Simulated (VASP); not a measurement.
# HgPd (Potarite) (P4/mmm) in VASP: relaxation of the atoms with r2SCAN

Aim: the relaxation of the atoms of HgPd (Potarite) with r2SCAN.

All numbers are computed with VASP 6.6.1; they aren't measurements. Logs are shortened: lines on timing, memory, paths and dates and some standing lists are left out, and cuts for length are marked.

## 1. The cell of the first run

Symmetry: P4/mmm, No. 123, tetragonal system. The conventional cell has a = 3.041 Å, b = 3.041 Å, c = 3.714 Å, α = 90.00°, β = 90.00°, γ = 90.00°. Within 3.7 Å of Hg (site symmetry 4/mmm) lie 8 Pd at 2.84 Å and 4 Hg at 3.04 Å. Within 3.7 Å of Pd (site symmetry 4/mmm) lie 8 Hg at 2.84 Å and 4 Pd at 3.04 Å.

## 2. Relaxation of the atoms, r2SCAN

POSCAR

```
HgPd
1.0
    3.0408541100      0.0000000000      0.0000000000
    0.0000000000      3.0408541100      0.0000000000
    0.0000000000      0.0000000000      3.7135798500
Hg Pd
1 1
Direct
    0.0000000000      0.0000000000      0.0000000000
    0.5000000000      0.5000000000      0.5000000000
```

INCAR.step1

```
SYSTEM = HgPd
PREC     = Accurate       ! precision mode
ENCUT    = 520            ! plane-wave cutoff, eV
ISMEAR   = -1             ! smearing method
SIGMA    = 0.1            ! smearing width, eV
LREAL    = .False.        ! projectors in reciprocal space
LASPH    = .True.         ! aspherical terms in the spheres
NELM     = 80             ! most SCF steps
GGA      = PE             ! functional
ALGO     = Normal         ! electronic algorithm
EDIFF    = 1E-4           ! SCF threshold, eV
LWAVE    = .True.         ! write WAVECAR
LCHARG   = .False.        ! write CHGCAR
```

INCAR.step2

```
SYSTEM = HgPd
PREC     = Accurate       ! precision mode
ENCUT    = 520            ! plane-wave cutoff, eV
EDIFF    = 1E-6           ! SCF threshold, eV
ISMEAR   = -1             ! smearing method
SIGMA    = 0.1            ! smearing width, eV
LREAL    = .False.        ! projectors in reciprocal space
LASPH    = .True.         ! aspherical terms in the spheres
NELM     = 80             ! most SCF steps
ALGO     = Normal         ! electronic algorithm
ISIF     = 2              ! what is computed and relaxed
LWAVE    = .False.        ! write WAVECAR
LCHARG   = .False.        ! write CHGCAR
METAGGA  = R2SCAN         ! meta-GGA
LMIXTAU  = .True.       
IBRION   = 2              ! ionic algorithm
NSW      = 50             ! ionic steps
EDIFFG   = -0.01          ! ionic threshold
ISTART   = 1
```

KPOINTS

```
regular mesh
0
Gamma
  11 11 9
  0 0 0
```

Potentials or basis: VASP PAW PBE potentials, release 64 (Hg, Pd).

Started as:

```
$ cat potpaw_PBE.64/Hg/POTCAR potpaw_PBE.64/Pd/POTCAR > POTCAR
$ cp INCAR.step1 INCAR
$ mpirun -np 1 vasp_std > vasp.out
$ cp INCAR.step2 INCAR
$ mpirun -np 1 vasp_std > vasp.out
```

OUTCAR:

```text
SYSTEM = HgPd
   PREC = Accurate
   ENCUT = 520
   EDIFF = 1E-6
   ISMEAR = -1
   LREAL = .False.
   LASPH = .True.
   NELM = 80
   ISIF = 2
   METAGGA = R2SCAN
   IBRION = 2
   NSW = 50
   EDIFFG = -0.01
   ISTART = 1

 ion  position               nearest neighbor table
   1  0.000  0.000  0.000-   2 2.84   2 2.84   2 2.84   2 2.84   2 2.84   2 2.84   2 2.84   2 2.84

   2  0.500  0.500  0.500-   1 2.84   1 2.84   1 2.84   1 2.84   1 2.84   1 2.84   1 2.84   1 2.84

  LATTYP: Found a simple tetragonal cell.
 ALAT       =     3.0408541100
 C/A-ratio  =     1.2212292059

  Lattice vectors:

 A1 = (   3.0408541100,   0.0000000000,   0.0000000000)
 A2 = (   0.0000000000,   3.0408541100,   0.0000000000)
 A3 = (   0.0000000000,   0.0000000000,   3.7135798500)

Analysis of symmetry for initial positions (statically):
=====================================================================
 Subroutine PRICEL returns:
 Original cell was already a primitive cell.

 Routine SETGRP: Setting up the symmetry group for a
 simple tetragonal supercell.

 Subroutine GETGRP returns: Found 16 space group operations
 (whereof 16 operations were pure point group operations)
 out of a pool of 16 trial point group operations.

The static configuration has the point symmetry D_4h.

Analysis of symmetry for dynamics (positions and initial velocities):
=====================================================================
 Subroutine PRICEL returns:
 Original cell was already a primitive cell.

 Routine SETGRP: Setting up the symmetry group for a
 simple tetragonal supercell.

 Subroutine GETGRP returns: Found 16 space group operations
 (whereof 16 operations were pure point group operations)
 out of a pool of 16 trial point group operations.

The dynamic configuration has the point symmetry D_4h.

 Subroutine INISYM returns: Found 16 space group operations
 (whereof 16 operations are pure point group operations),
 and found     1 'primitive' translations

----------------------------------------------------------------------------------------

                                     Primitive cell

  volume of cell :      34.3387

  direct lattice vectors                    reciprocal lattice vectors
     3.040854110  0.000000000  0.000000000     0.328854974  0.000000000  0.000000000
     0.000000000  3.040854110  0.000000000     0.000000000  0.328854974  0.000000000
     0.000000000  0.000000000  3.713579850     0.000000000  0.000000000  0.269281944

  length of vectors
     3.040854110  3.040854110  3.713579850     0.328854974  0.328854974  0.269281944

  position of ions in fractional coordinates (direct lattice)
     0.000000000  0.000000000  0.000000000
     0.500000000  0.500000000  0.500000000

  ion indices of the primitive-cell ions
   primitive index   ion index
                 1           1
                 2           2

----------------------------------------------------------------------------------------

 KPOINTS: regular mesh

Automatic generation of k-mesh.
 Grid dimensions read from file:
 generate k-points for:   11   11    9

 Generating k-lattice:

  Cartesian coordinates                     Fractional coordinates (reciprocal lattice)
     0.029895907  0.000000000  0.000000000     0.090909091  0.000000000  0.000000000
     0.000000000  0.029895907  0.000000000     0.000000000  0.090909091  0.000000000
     0.000000000  0.000000000  0.029920216     0.000000000  0.000000000  0.111111111

  Length of vectors
     0.029895907  0.029895907  0.029920216

  Shift w.r.t. Gamma in fractional coordinates (k-lattice)
     0.000000000  0.000000000  0.000000000

 Subroutine IBZKPT returns following result:
 ===========================================

 Found    105 irreducible k-points:

 Following reciprocal coordinates:
            Coordinates               Weight
  0.000000  0.000000  0.000000      1.000000
  0.090909  0.000000  0.000000      4.000000
  0.181818  0.000000  0.000000      4.000000
  0.272727  0.000000  0.000000      4.000000
  0.363636  0.000000  0.000000      4.000000
  0.454545  0.000000  0.000000      4.000000
[... 16 lines left out ...]
  0.090909  0.000000  0.111111      8.000000
  0.181818  0.000000  0.111111      8.000000
 [... further k-points ...]
   k-points           NKPTS =    105   k-points in BZ     NKDIM =    105   number of bands    NBANDS=     15
   number of dos      NEDOS =    301   number of ions     NIONS =      2
   total plane-waves  NPLWV =  16128
   dimension x,y,z NGX =    24 NGY =   24 NGZ =   28
   dimension x,y,z NGXF=    48 NGYF=   48 NGZF=   56
   ions per type =               1   1
   NGX,Y,Z   is equivalent  to a cutoff of  13.12, 13.12, 12.53 a.u.
   NGXF,Y,Z  is equivalent  to a cutoff of  26.24, 26.24, 25.07 a.u.
 SYSTEM =  HgPd
   PREC   = accura    normal or accurate (medium, high low for compatibility)
   ISTART =      1    job   : 0-new  1-cont  2-samecut
   ICHARG =      0    charge: 1-file 2-atom 10-const
   ISPIN  =      1    spin polarized calculation?
   LNONCOLLINEAR =      F non collinear calculations
   LSORBIT =      F    spin-orbit coupling
   LASPH  =      T    aspherical Exc in radial PAW
   ENCUT  =  520.0 eV  38.22 Ry    6.18 a.u.   5.65  5.65  6.90*2*pi/ulx,y,z
   NELM   =     80;   NELMIN=  2; NELMDL=  0     # of ELM steps
   EDIFF  = 0.1E-05   stopping-criterion for ELM
   LREAL  =      F    real-space projection
   EDIFFG = -.1E-01   stopping-criterion for IOM
   NSW    =     50    number of steps for IOM
   IBRION =      2    ionic relax: 0-MD 1-quasi-New 2-CG
   NFREE  =      1    steps in history (QN), initial steepest desc. (CG)
   ISIF   =      2    stress and relaxation
   ISYM   =      2    0-nonsym 1-usesym 2-fastsym
   POTIM  = 0.5000    time-step for ionic-motion
   TEBEG  =    0.0;   TEEND  =   0.0 temperature during run
   PSTRESS=    0.0 pullay stress
   NELECT =      22.0000    total number of electrons
   NUPDOWN=      -1.0000    fix difference up-down
   EMIN   =  10.00;   EMAX   =-10.00  energy-range for DOS
   EFERMI =   0.00;   METHOD = LEGACY
   ISMEAR =    -1;   SIGMA  =   0.10  broadening in eV -4-tet -1-fermi 0-gaus
   EFERMI_NEDOS =   21; number of points for ismear=-14 and -15
   IALGO  =     38    algorithm
   IMIX   =      4    mixing-type and parameters
     AMIX     =   0.40;   BMIX     =  1.00
     AMIX_MAG =   1.60;   BMIX_MAG =  1.00
  volume/ion in A,a.u.               =      17.17       115.86
  Fermi-wavevector in a.u.,A,eV,Ry     =   1.411306  2.666981 27.099861  1.991784
  Thomas-Fermi vector in A             =   2.533171
   LORBIT       =      0    0 simple, 1 ext, 2 COOP (PROOUT), +10 PAW based schemes
   METAGGA = R2SCAN    functional components
   LHFCALC =     F    Hartree Fock is set to
   AEXX    =    0.0000 exact exchange contribution
   IVDW    =     0    specifies the selected vdW correction
   LEPSILON=     F    determine dielectric tensor
   LRPA    =     F    only Hartree local field effects (RPA)
 conjugate gradient relaxation of ions
 non-spin polarized calculation
  energy-cutoff  :      520.00
  volume of cell :       34.34
 maximum number of plane-waves:       940
 NGX is ok and might be reduce to    24
   NGX = 11   NGY = 11   NGZ = 13

 number of electron      22.0000000 magnetization

 Free energy of the ion-electron system (eV)
  ---------------------------------------------------
  ext. energy  EPLUGINS =         0.00000000
  ---------------------------------------------------
  free energy    TOTEN  =       -72.70002562 eV

  energy without entropy =      -72.68377572  energy(sigma->0) =      -72.69190067

 E-fermi :   6.7605     XC(G=0): -13.3278

 val. band max:        6.7348063079   @ k =   0.1818   0.0909   0.3333
 cond. band min:       6.7971020410   @ k =   0.2727   0.1818   0.4444
 fundamental gap:      0.0622957331
 Fermi energy:         6.7605243955

 k-point     1 :       0.0000    0.0000    0.0000
  band No.  band energies     occupation
      1      -3.1698      2.00000
      2      -2.2508      2.00000
      3      -1.9046      2.00000
      4      -0.6630      2.00000
      5      -0.6630      2.00000
      6      -0.2028      2.00000
      7       3.2694      2.00000
      8       3.8528      2.00000
      9       5.1128      2.00000
     10       5.1128      2.00000
     11       5.2427      2.00000
     12       9.6201      0.00000
     13      15.3151      0.00000
     14      15.3151      0.00000
     15      15.4716      0.00000

 k-point     2 :       0.0909    0.0000    0.0000
  band No.  band energies     occupation
      1      -2.9985      2.00000
      2      -2.1708      2.00000
      3      -1.8471      2.00000
      4      -0.7162      2.00000
      5      -0.6391      2.00000
      6      -0.2514      2.00000
      7       3.3152      2.00000
      8       3.8560      2.00000
      9       4.8559      2.00000
     10       5.0810      2.00000
     11       5.1414      2.00000
     12      10.0930      0.00000
     13      13.8594      0.00000
     14      15.6433      0.00000
     15      15.9667      0.00000

 k-point     3 :       0.1818    0.0000    0.0000
  band No.  band energies     occupation
      1      -2.5696      2.00000
      2      -1.8883      2.00000
      3      -1.6711      2.00000
      4      -0.8562      2.00000
      5      -0.5734      2.00000
      6      -0.3794      2.00000
      7       3.3753      2.00000
      8       3.9190      2.00000
      9       4.3162      2.00000
     10       4.8877      2.00000
     11       4.9944      2.00000
     12      11.2736      0.00000
     13      11.7355      0.00000
     14      16.0937      0.00000
     15      16.5699      0.00000
[... 343 lines left out ...]
 k-point    23 :       0.0909    0.0000    0.1111
  band No.  band energies     occupation
      1      -2.8743      2.00000
      2      -2.1471      2.00000
      3      -1.7518      2.00000
      4      -0.7042      2.00000
      5      -0.6347      2.00000
      6      -0.2417      2.00000
      7       3.2742      2.00000
      8       3.8017      2.00000
      9       4.7420      2.00000
     10       4.9375      2.00000
     11       5.1823      2.00000
     12       9.0431      0.00000
     13      14.2948      0.00000
     14      15.9632      0.00000
     15      17.1725      0.00000

 k-point    24 :       0.1818    0.0000    0.1111
  band No.  band energies     occupation
      1      -2.4881      2.00000
      2      -1.8421      2.00000
      3      -1.5934      2.00000
      4      -0.8332      2.00000
      5      -0.5946      2.00000
      6      -0.3652      2.00000
      7       3.3494      2.00000
      8       3.8787      2.00000
      9       4.2206      2.00000
     10       4.7621      2.00000
     11       5.0807      2.00000
     12      10.0938      0.00000
     13      12.0645      0.00000
     14      16.8348      0.00000
     15      17.4717      0.00000

 [... further k-points ...]
[... 5 lines left out ...]
  --------------------------------------------------------------------------------------
  -------------------------------------------------------------------------------------
  Total        0.8313586      0.8313586      0.9437663      0.0000000     -0.0000000      0.0000000
  in kB       38.7895770     38.7895770     44.0343017      0.0000000     -0.0000000      0.0000000
  external PRESSURE =      40.5378186 kB  Pullay stress =       0.0000000 kB

 VOLUME and BASIS-vectors are now :
 -----------------------------------------------------------------------------
  energy-cutoff  :      520.00
  volume of cell :       34.34
      direct lattice vectors                 reciprocal lattice vectors
     3.040854110  0.000000000  0.000000000     0.328854974  0.000000000  0.000000000
     0.000000000  3.040854110  0.000000000     0.000000000  0.328854974  0.000000000
     0.000000000  0.000000000  3.713579850     0.000000000  0.000000000  0.269281944

 POSITION                                       TOTAL-FORCE (eV/Angst)
 -----------------------------------------------------------------------------------
      0.00000      0.00000      0.00000         0.000000      0.000000      0.000000
      1.52043      1.52043      1.85679         0.000000      0.000000      0.000000
 -----------------------------------------------------------------------------------
    total drift:                                0.000000      0.000000     -0.000000

  FREE ENERGIE OF THE ION-ELECTRON SYSTEM (eV)
  ---------------------------------------------------
  free  energy   TOTEN  =       -72.7000256237 eV

  energy  without entropy=      -72.6837757229  energy(sigma->0) =      -72.69190067

 reached required accuracy - stopping structural energy minimisation
```

Wall time 2.9 min (1 thread of Intel Xeon 8259CL, shared host); peak memory 0.2 GiB.

Results:

| Item | Value |
| --- | --- |
| Free energy | -72.7000 eV |
| Pressure after relaxing | 4.1 GPa |
| Band gap on the k mesh | zero (band 11 reaches 8.48 eV, above the bottom of band 12 at 5.07 eV) |

Final structure:
```
CELL_PARAMETERS angstrom
3.04085 0.00000 0.00000
0.00000 3.04085 0.00000
0.00000 0.00000 3.71358
ATOMIC_POSITIONS crystal
Hg 0.00000 0.00000 0.00000
Pd 0.50000 0.50000 0.50000
```

Levels at points of the mesh, in eV from the Fermi level:
```tsv
k point	band 7	band 8	band 9	band 10	band 11	band 12	band 13	band 14	band 15
(0.00, 0.00, 0.00)	-3.49	-2.91	-1.65	-1.65	-1.52	2.86	8.55	8.55	8.71
```

Caveat: the relaxation stopped at its first step, so nothing moved; the PAW data sets were made with another functional, which shifts forces and pressure a little; spin-orbit coupling is left out, which moves the levels of the heavy elements.
